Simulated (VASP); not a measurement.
# TaCr3: accuracy against cost in the speed settings and plane-wave cutoff

A convergence test on TaCr3: the speed settings and plane-wave cutoff. The atoms are off their equilibrium sites, so that forces can be compared too. The series runs use PBE, on a cell relaxed with PBE. The speed settings tried: KPAR = 1, NCORE = 1; KPAR = 1, NCORE = 2; KPAR = 1, NCORE = 8; KPAR = 2, NCORE = 1; KPAR = 2, NCORE = 4; KPAR = 8, NCORE = 1; LREAL = Auto; NSIM = 1; NSIM = 8; ALGO = Fast; ISYM = 0; PREC = Normal; LPLANE = .FALSE.. The plane-wave cutoff tried: ENCUT = 160; ENCUT = 200; ENCUT = 240; ENCUT = 270; ENCUT = 310; ENCUT = 350; ENCUT = 430; ENCUT = 530. The cell is invented: it takes the structure of a Materials Project entry for TaCo3 (space group 194 there), with some of its atoms replaced by other elements, volume scaled by an estimate. It may not be a known or stable phase.

Method: PBE, spin-polarised from a ferromagnetic start; plane waves and PAW (Ta_pv, Cr_pv); invented cell, in VASP 6.6.1.

## 1. Starting point

Before any relaxation, the start is as follows. The structure is hexagonal, space group P6_3/mmc (No. 194). Conventional cell: a = 5.509 Å, b = 5.509 Å, c = 4.429 Å, α = 90.00°, β = 90.00°, γ = 120.00°. Nearest to Ta lie 12 Cr at 2.76 to 2.78 Å. Nearest to Cr lie 8 Cr at 2.61 to 2.90 Å and 4 Ta at 2.76 to 2.78 Å. It derives from TaCo3. it takes the structure of a Materials Project entry for TaCo3 (space group 194 there), with some of its atoms replaced by other elements, volume scaled by an estimate. Farther neighbours are not listed.

Structure file:

```xyz
8
Lattice="5.5089 0.0000 0.0000 -2.7544 4.7708 0.0000 0.0000 0.0000 4.4292" Properties=species:S:1:pos:R:3 pbc="T T T"
Ta    2.7544    1.5903    3.3219
Ta    0.0000    3.1806    1.1073
Cr    0.0000    1.5052    3.3219
Cr    1.4509    4.0182    3.3219
Cr   -1.4509    4.0182    3.3219
Cr    2.7544    3.2656    1.1073
Cr    1.3035    0.7526    1.1073
Cr    4.2053    0.7526    1.1073
```

## 2. Rough relaxation of the start cell

The start is only an estimate, so a cheap relaxation brings it near a minimum before any careful run. PBE, the usual starting point, adds the gradient of the density.

INCAR

```
SYSTEM = TaCr3
PREC = Normal
ENCUT = 400
EDIFF = 1E-05
NELM = 60
ISMEAR = -1
SIGMA = 0.05
LREAL = .FALSE.
ALGO = Fast
GGA = PE
NBANDS = 62
ISPIN = 2
MAGMOM = 0 0 3 3 3 3 3 3
LMAXMIX = 4
LORBIT = 11
LWAVE = .FALSE.
LCHARG = .FALSE.
KPAR = 8
IBRION = 2
NSW = 40
ISIF = 3
EDIFFG = -0.04
```

POSCAR

```
TaCr3
1.0
    5.5088870000      0.0000000000      0.0000000000
   -2.7544440000      4.7708360000      0.0000000000
    0.0000000000      0.0000000000      4.4292200000
Ta Cr
2 6
Direct
    0.6666666700      0.3333333300      0.7500000000
    0.3333333300      0.6666666700      0.2500000000
    0.1577501200      0.3155002500      0.7500000000
    0.6844997500      0.8422498800      0.7500000000
    0.1577501200      0.8422498800      0.7500000000
    0.8422498800      0.6844997500      0.2500000000
    0.3155002500      0.1577501200      0.2500000000
    0.8422498800      0.1577501200      0.2500000000
```

KPOINTS

```
Automatic mesh
0
Gamma
4 4 4
0 0 0
```

The projector-augmented-wave data sets are Ta_pv and Cr_pv (PBE family, release 64).

The run is started by

```console
> mpirun -np 8 vasp_std
```

Log:

```text
[banner, memory and clock lines left out]
running    8 mpi-ranks, on    1 nodes
 distrk:  each k-point on    1 cores,    8 groups
 distr:  one band on    1 cores,    1 groups

 POSCAR found type information on POSCAR TaCr
 POSCAR found :  2 types and       8 ions
|                                                                             |
|           W    W    AA    RRRRR   N    N  II  N    N   GGGG   !!!           |
|           W    W   A  A   R    R  NN   N  II  NN   N  G    G  !!!           |
|           W    W  A    A  R    R  N N  N  II  N N  N  G       !!!           |
|           W WW W  AAAAAA  RRRRR   N  N N  II  N  N N  G  GGG   !            |
|           WW  WW  A    A  R   R   N   NN  II  N   NN  G    G                |
|           W    W  A    A  R    R  N    N  II  N    N   GGGG   !!!           |
|                                                                             |
|     For optimal performance we recommend to set                             |
|       NCORE = 2 up to number-of-cores-per-socket                            |
|     NCORE specifies how many cores store one orbital (NPAR=cpu/NCORE).      |
|     This setting can greatly improve the performance of VASP for DFT.       |
|     The default, NCORE=1 might be grossly inefficient on modern             |
|     multi-core architectures or massively parallel machines. Do your        |
|     Unfortunately you need to use the default for GW and RPA                |
|     calculations (for HF NCORE is supported but not extensively tested      |
|     yet).                                                                   |
|                                                                             |

 LDA part: xc-table for (Slater+PW92), standard interpolation
 POSCAR, INCAR and KPOINTS ok, starting setup
 FFT: planning ... GRIDC
 FFT: planning ... GRID_SOFT
 FFT: planning ... GRID
 WAVECAR not read
 entering main loop
       N       E                     dE             d eps       ncg     rms          rms(c)
DAV:   1     0.112573973913E+04    0.11257E+04   -0.45943E+04  3032   0.151E+03
DAV:   2    -0.413893545416E+01   -0.11299E+04   -0.10943E+04  2982   0.509E+02
DAV:   3    -0.812085137789E+02   -0.77070E+02   -0.72317E+02  3894   0.137E+02
DAV:   4    -0.844674533462E+02   -0.32589E+01   -0.31841E+01  3624   0.243E+01
DAV:   5    -0.845672728279E+02   -0.99819E-01   -0.99506E-01  3778   0.413E+00    0.388E+01
RMM:   6    -0.820898363746E+02    0.24774E+01   -0.10025E+02  3048   0.488E+01    0.222E+01
RMM:   7    -0.767817509006E+02    0.53081E+01   -0.17531E+01  2976   0.227E+01    0.968E+00
RMM:   8    -0.765824159957E+02    0.19933E+00   -0.45872E+00  3084   0.814E+00    0.350E+00
RMM:   9    -0.766227974812E+02   -0.40381E-01   -0.10233E+00  3322   0.273E+00    0.162E+00
RMM:  10    -0.766287245375E+02   -0.59271E-02   -0.21724E-01  3457   0.139E+00    0.973E-01
RMM:  11    -0.766386084369E+02   -0.98839E-02   -0.58663E-02  3590   0.733E-01    0.644E-01
RMM:  12    -0.766441568939E+02   -0.55485E-02   -0.23940E-02  3599   0.440E-01    0.448E-01
RMM:  13    -0.766492730104E+02   -0.51161E-02   -0.17651E-02  3605   0.336E-01    0.272E-01
RMM:  14    -0.766514989658E+02   -0.22260E-02   -0.79903E-03  3691   0.204E-01    0.219E-01
RMM:  15    -0.766538274437E+02   -0.23285E-02   -0.99896E-03  3917   0.247E-01    0.135E-01
RMM:  16    -0.766548946635E+02   -0.10672E-02   -0.54355E-03  3914   0.196E-01    0.885E-02
RMM:  17    -0.766553955588E+02   -0.50090E-03   -0.28329E-03  3815   0.142E-01    0.489E-02
RMM:  18    -0.766555879234E+02   -0.19236E-03   -0.13042E-03  3514   0.888E-02    0.312E-02
RMM:  19    -0.766556569387E+02   -0.69015E-04   -0.49864E-04  3355   0.609E-02    0.146E-02
RMM:  20    -0.766556776817E+02   -0.20743E-04   -0.18110E-04  3054   0.327E-02    0.116E-02
RMM:  21    -0.766556857482E+02   -0.80665E-05   -0.72654E-05  2756   0.227E-02
   1 F= -.76655686E+02 E0= -.76587685E+02  d E =-.766557E+02  mag=     6.4405
 curvature:   0.00 expect dE= 0.000E+00 dE for cont linesearch  0.000E+00
 trial: gam= 0.00000 g(F)=  0.979E-02 g(S)=  0.117E+01 ort = 0.000E+00 (trialstep = 0.100E+01)
 search vector abs. value=  0.118E+01
 bond charge predicted
       N       E                     dE             d eps       ncg     rms          rms(c)
DAV:   1    -0.105853205783E+03   -0.29198E+02   -0.59062E+02  3004   0.172E+02    0.539E+01
RMM:   2    -0.850501971744E+02    0.20803E+02   -0.21363E+02  2986   0.783E+01    0.203E+01
RMM:   3    -0.771146795751E+02    0.79355E+01   -0.28819E+01  2976   0.320E+01    0.921E+00
RMM:   4    -0.764562453457E+02    0.65843E+00   -0.64228E+00  3026   0.107E+01    0.595E+00
RMM:   5    -0.765144051231E+02   -0.58160E-01   -0.12562E+00  3088   0.559E+00    0.337E+00
RMM:   6    -0.765434132703E+02   -0.29008E-01   -0.41606E-01  3273   0.235E+00    0.151E+00
RMM:   7    -0.765512268288E+02   -0.78136E-02   -0.97987E-02  3386   0.127E+00    0.397E-01
RMM:   8    -0.765543839804E+02   -0.31572E-02   -0.34067E-02  3827   0.636E-01    0.257E-01
RMM:   9    -0.765546629008E+02   -0.27892E-03   -0.63359E-03  3552   0.288E-01    0.208E-01
RMM:  10    -0.765547981020E+02   -0.13520E-03   -0.23891E-03  3776   0.158E-01    0.940E-02
RMM:  11    -0.765548645619E+02   -0.66460E-04   -0.79094E-04  3414   0.913E-02    0.609E-02
RMM:  12    -0.765548817890E+02   -0.17227E-04   -0.23078E-04  3317   0.491E-02    0.484E-02
RMM:  13    -0.765548963060E+02   -0.14517E-04   -0.96191E-05  2842   0.307E-02    0.205E-02
RMM:  14    -0.765548970553E+02   -0.74932E-06   -0.38809E-05  2361   0.214E-02
   2 F= -.76554897E+02 E0= -.76497081E+02  d E =0.100789E+00  mag=     2.8812
[... from here on, the cycles between the ionic steps are left out ...]
   3 F= -.76985553E+02 E0= -.76931790E+02  d E =-.329868E+00  mag=     3.8028
   4 F= -.77061442E+02 E0= -.77004808E+02  d E =-.758880E-01  mag=     3.5648
   5 F= -.77120518E+02 E0= -.77056832E+02  d E =-.134965E+00  mag=     0.2213
   6 F= -.76712782E+02 E0= -.76665994E+02  d E =0.272772E+00  mag=     0.0005
   7 F= -.77123458E+02 E0= -.77061133E+02  d E =-.137905E+00  mag=    -0.0014
   8 F= -.77154514E+02 E0= -.77100914E+02  d E =-.310560E-01  mag=    -0.0001
   9 F= -.77156275E+02 E0= -.77100952E+02  d E =-.328172E-01  mag=    -0.0000
  10 F= -.77189811E+02 E0= -.77140627E+02  d E =-.335352E-01  mag=    -0.0000
  11 F= -.77192103E+02 E0= -.77145457E+02  d E =-.358281E-01  mag=    -0.0000
  12 F= -.77192599E+02 E0= -.77145147E+02  d E =-.363233E-01  mag=     0.0000
 curvature:  -0.76 expect dE=-0.164E-01 dE for cont linesearch -0.925E-05
 trial: gam= 0.08720 g(F)=  0.421E-02 g(S)=  0.175E-01 ort = 0.133E-02 (trialstep = 0.762E+00)
 search vector abs. value=  0.230E-01
 bond charge predicted
       N       E                     dE             d eps       ncg     rms          rms(c)
DAV:   1    -0.772088516280E+02   -0.16263E-01   -0.33345E+00  3840   0.207E+01    0.164E+00
RMM:   2    -0.772019771941E+02    0.68744E-02   -0.40217E-01  3152   0.456E+00    0.708E-01
RMM:   3    -0.771995892403E+02    0.23880E-02   -0.97306E-02  3044   0.171E+00    0.298E-01
RMM:   4    -0.772000440802E+02   -0.45484E-03   -0.22811E-02  3210   0.858E-01    0.182E-01
RMM:   5    -0.772005871291E+02   -0.54305E-03   -0.77225E-03  3937   0.335E-01    0.155E-01
RMM:   6    -0.772006608590E+02   -0.73730E-04   -0.11248E-03  3987   0.129E-01    0.117E-01
RMM:   7    -0.772006711595E+02   -0.10300E-04   -0.30333E-04  3394   0.687E-02    0.215E-02
RMM:   8    -0.772006813120E+02   -0.10153E-04   -0.13328E-04  2947   0.320E-02    0.280E-02
RMM:   9    -0.772006825991E+02   -0.12871E-05   -0.20191E-05  1948   0.163E-02
  13 F= -.77200683E+02 E0= -.77151115E+02  d E =-.808400E-02  mag=     0.0000
 trial-energy change:   -0.008084  1 .order   -0.007859   -0.016611    0.000892
 step:   0.7256(harm=  0.7230)  dis= 0.00616  next Energy=   -77.200704 (dE=-0.811E-02)
 reached required accuracy - stopping structural energy minimisation
```

Elapsed: 85 s, on 8 MPI ranks of Intel Xeon 6975P-C (Granite Rapids), shared host; peak memory 2.1 GiB; 11 min of CPU time.

Lines that name or quote the potential files are left out of all logs, and their timing lines are given in words.

Parts of OUTCAR (step 2):

```text
ion  position               nearest neighbor table
   1  0.667  0.333  0.750-   5 2.76   5 2.76   3 2.76   4 2.76   3 2.76   4 2.76   7 2.78   7 2.78
                             6 2.78   6 2.78   8 2.78   8 2.78
   2  0.333  0.667  0.250-   8 2.76   8 2.76   6 2.76   7 2.76   6 2.76   7 2.76   4 2.78   4 2.78
                             3 2.78   3 2.78   5 2.78   5 2.78
   3  0.158  0.316  0.750-   4 2.61   5 2.61   8 2.68   8 2.68   7 2.68   7 2.68   1 2.76   1 2.76
                             2 2.78   2 2.78   4 2.90   5 2.90
   4  0.684  0.842  0.750-   3 2.61   5 2.61   8 2.68   8 2.68   6 2.68   6 2.68   1 2.76   1 2.76
                             2 2.78   2 2.78   3 2.90   5 2.90
   5  0.158  0.842  0.750-   4 2.61   3 2.61   6 2.68   6 2.68   7 2.68   7 2.68   1 2.76   1 2.76
                             2 2.78   2 2.78   4 2.90   3 2.90
   6  0.842  0.684  0.250-   7 2.61   8 2.61   5 2.68   5 2.68   4 2.68   4 2.68   2 2.76   2 2.76
                             1 2.78   1 2.78   7 2.90   8 2.90
   7  0.316  0.158  0.250-   6 2.61   8 2.61   5 2.68   5 2.68   3 2.68   3 2.68   2 2.76   2 2.76
                             1 2.78   1 2.78   6 2.90   8 2.90
   8  0.842  0.158  0.250-   7 2.61   6 2.61   3 2.68   3 2.68   4 2.68   4 2.68   2 2.76   2 2.76
                             1 2.78   1 2.78   7 2.90   6 2.90

  LATTYP: Found a hexagonal cell.
 ALAT       =     5.5088870000
 C/A-ratio  =     0.8040135875

 Subroutine GETGRP returns: Found 24 space group operations
 (whereof 12 operations were pure point group operations)

The static configuration has the point symmetry D_3d.
 The point group associated with its full space group is D_6h.

 Found     12 irreducible k-points:

   k-points           NKPTS =     12   k-points in BZ     NKDIM =     12   number of bands    NBANDS=     62

   dimension x,y,z NGX =    28 NGY =   28 NGZ =   24
   dimension x,y,z NGXF=    56 NGYF=   56 NGZF=   48

   ENCUT  =  400.0 eV  29.40 Ry    5.42 a.u.   8.98  8.98  7.22*2*pi/ulx,y,z

   NELECT =      94.0000    total number of electrons

 k-points in reciprocal lattice and weights: Automatic mesh
   0.00000000  0.00000000  0.00000000       0.016
   0.25000000  0.00000000  0.00000000       0.094
   0.50000000  0.00000000  0.00000000       0.047
   0.25000000  0.25000000  0.00000000       0.094
   0.00000000  0.00000000  0.25000000       0.031
   0.25000000  0.00000000  0.25000000       0.188
   0.50000000  0.00000000  0.25000000       0.094
   0.25000000  0.25000000  0.25000000       0.188
   0.00000000  0.00000000  0.50000000       0.016
   0.25000000  0.00000000  0.50000000       0.094
   0.50000000  0.00000000  0.50000000       0.047
   0.25000000  0.25000000  0.50000000       0.094

 average (electrostatic) potential at core
       1 -33.4791       2 -33.4791       3 -67.7942       4 -67.7942       5 -67.7942
       6 -67.7942       7 -67.7942       8 -67.7942

 E-fermi :   8.6880

 spin component 1
 k-point     1 :       0.0000    0.0000    0.0000
  band No.  band energies     occupation
    ...
     44       8.3572      0.99866
     45       8.5096      0.97252
     46       8.5163      0.96874
     47       8.5819      0.89299
     48       8.5819      0.89298
     49       8.7511      0.22048
     50       8.8471      0.03981
     51       8.8471      0.03980
     52       8.8490      0.03841
     53       8.8490      0.03841
    ...

 k-point     2 :       0.2500    0.0000    0.0000
  band No.  band energies     occupation
    ...
     45       8.3368      0.99911
     46       8.4344      0.99377
     47       8.5144      0.96985
     48       8.5897      0.87719
     49       8.6600      0.63629
     50       8.6957      0.46158
     51       8.8888      0.01771
     52       8.8902      0.01720
     53       9.1487      0.00010
     54       9.4829      0.00000
    ...

 k-point     3 :       0.5000    0.0000    0.0000
  band No.  band energies     occupation
    ...
     44       7.9654      1.00000
     45       8.2230      0.99991
     46       8.4109      0.99610
     47       8.6038      0.84325
     48       8.6545      0.66114
     49       8.7611      0.18795
     50       8.8258      0.05966
     51       8.9774      0.00305
     52       9.0732      0.00045
     53       9.3433      0.00000
    ...

 k-point     4 :       0.2500    0.2500    0.0000
  band No.  band energies     occupation
    ...
     44       8.1463      0.99998
     45       8.1586      0.99997
     46       8.2486      0.99985
     47       8.3148      0.99943
     48       8.5156      0.96915
     49       8.7726      0.15545
     50       8.7926      0.10985
     51       9.0687      0.00049
     52       9.1014      0.00026
     53       9.3578      0.00000
    ...

 k-point     5 :       0.0000    0.0000    0.2500
  band No.  band energies     occupation
    ...
     40       7.6964      1.00000
     41       8.4141      0.99584
     42       8.4141      0.99583
     43       8.6858      0.51095
     44       8.6858      0.51094
     45       8.6887      0.49611
     46       8.6888      0.49608
     47       8.7680      0.16779
     48       9.0097      0.00160
     49       9.1057      0.00024
    ...

 k-point     6 :       0.2500    0.0000    0.2500
  band No.  band energies     occupation
    ...
     41       8.0609      1.00000
     42       8.0645      1.00000
     43       8.2442      0.99986
     44       8.5066      0.97410
     45       8.5421      0.94875
     46       8.7828      0.13050
     47       8.9171      0.01012
     48       8.9464      0.00565
     49       8.9879      0.00248
     50       9.0500      0.00072
    ...

  Total       -0.2523299     -0.2523299     -0.1541777      0.0000000     -0.0000000      0.0000000
  in kB       -3.7049950     -3.7049949     -2.2638132      0.0000003     -0.0000000      0.0000000
  external PRESSURE =      -3.2246010 kB  Pullay stress =       0.0000000 kB

  energy-cutoff  :      400.00
  volume of cell :      109.12
      direct lattice vectors                 reciprocal lattice vectors
     5.194592787  0.000000032  0.000000000     0.192507871  0.111144492  0.000000000
    -2.597296837  4.498649226  0.000000000    -0.000000001  0.222288946  0.000000000
    -0.000000000 -0.000000000  4.669367010    -0.000000000 -0.000000000  0.214161791

 POSITION                                       TOTAL-FORCE (eV/Angst)
 -----------------------------------------------------------------------------------
      2.59730      1.49955      3.50203         0.000000     -0.000000      0.000000
     -0.00000      2.99910      1.16734        -0.000000      0.000000      0.000000
     -0.00000      1.44922      3.50203         0.000000     -0.004908     -0.000000
      1.34224      3.77404      3.50203         0.004251      0.002454      0.000000
     -1.34224      3.77404      3.50203        -0.004251      0.002454     -0.000000
      2.59730      3.04943      1.16734        -0.000000      0.004908      0.000000
      1.25506      0.72461      1.16734        -0.004251     -0.002454     -0.000000
      3.93953      0.72461      1.16734         0.004251     -0.002454      0.000000
 -----------------------------------------------------------------------------------
    total drift:                               -0.000019      0.000011     -0.000000

  FREE ENERGIE OF THE ION-ELECTRON SYSTEM (eV)
  ---------------------------------------------------
  free  energy   TOTEN  =       -77.2006825991 eV

  energy  without entropy=      -77.1015468532  energy(sigma->0) =      -77.15111473

 reached required accuracy - stopping structural energy minimisation

 total charge
# of ion       s       p       d       tot
------------------------------------------
    1        0.408   6.194   2.428   9.030
    2        0.408   6.194   2.428   9.030
    3        0.421   6.335   4.195  10.952
    4        0.421   6.335   4.195  10.952
    5        0.421   6.335   4.195  10.952
    6        0.421   6.335   4.195  10.952
    7        0.421   6.335   4.195  10.952
    8        0.421   6.335   4.195  10.952
--------------------------------------------------
tot          3.342  50.401  30.028  83.771

 magnetization (x)
# of ion       s       p       d       tot
------------------------------------------
    1        0.000   0.000  -0.000  -0.000
    2        0.000   0.000  -0.000  -0.000
    3        0.000  -0.000   0.000   0.000
    4        0.000  -0.000   0.000   0.000
    5        0.000  -0.000   0.000   0.000
    6        0.000  -0.000   0.000   0.000
    7        0.000  -0.000   0.000   0.000
    8        0.000  -0.000   0.000   0.000
--------------------------------------------------
tot          0.000  -0.000   0.000   0.000

[... 6 further parts left out ...]
```

CONTCAR:

```
TaCr3
   1.00000000000000
     5.1945927867125290    0.0000000319530508    0.0000000000000000
    -2.5972968371580030    4.4986492259122031    0.0000000000000000
    -0.0000000000000000   -0.0000000000000000    4.6693670099302977
  Ta              Cr
     2     6
Direct
     0.6666666699999979    0.3333333300000021    0.7500000000000000
     0.3333333300000021    0.6666666699999979    0.2500000000000000
     0.1610725294140329    0.3221450688500978    0.7500000000000000
     0.6778549311575401    0.8389274705859673    0.7500000000000000
     0.1610725294284331    0.8389274705639290    0.7500000000000000
     0.8389274705859673    0.6778549311499025    0.2500000000000000
     0.3221450688424597    0.1610725294140329    0.2500000000000000
     0.8389274705715669    0.1610725294360709    0.2500000000000000
```

The moments of the start collapse, so the state is non-magnetic; other starts or orders were not tried. The k-mesh is coarse for a metal. LASPH is off, so gradient terms of the non-spherical density inside the spheres are left out; for open d or f shells this can shift gaps and moments. This relaxation is a rough one on cheap settings, only to bring the start near its minimum. The run keeps the 24 symmetry operations of its start, so it cannot find a distortion of lower symmetry.

(Continued in part 2 of 7.)

[Lines on the potential files, build, host, timing and source positions are cut from VASP's logs without a mark.]

[Logs are printed without paths, hosts, clocks, repeated set-up lines and the standing remarks that a program may print on its own settings, such as how far it seeks lower states.]

[Hosts, paths, dates, database ids (printed as entryN), source tags and the programs' standing remarks are cut or masked in the printed files.]

[A measured line is paired with the nearest computed mode of its activity, which favours agreement.]

[In band tables of VASP the shares of atoms and orbitals are scaled to a sum of 1 inside the atoms' spheres.]
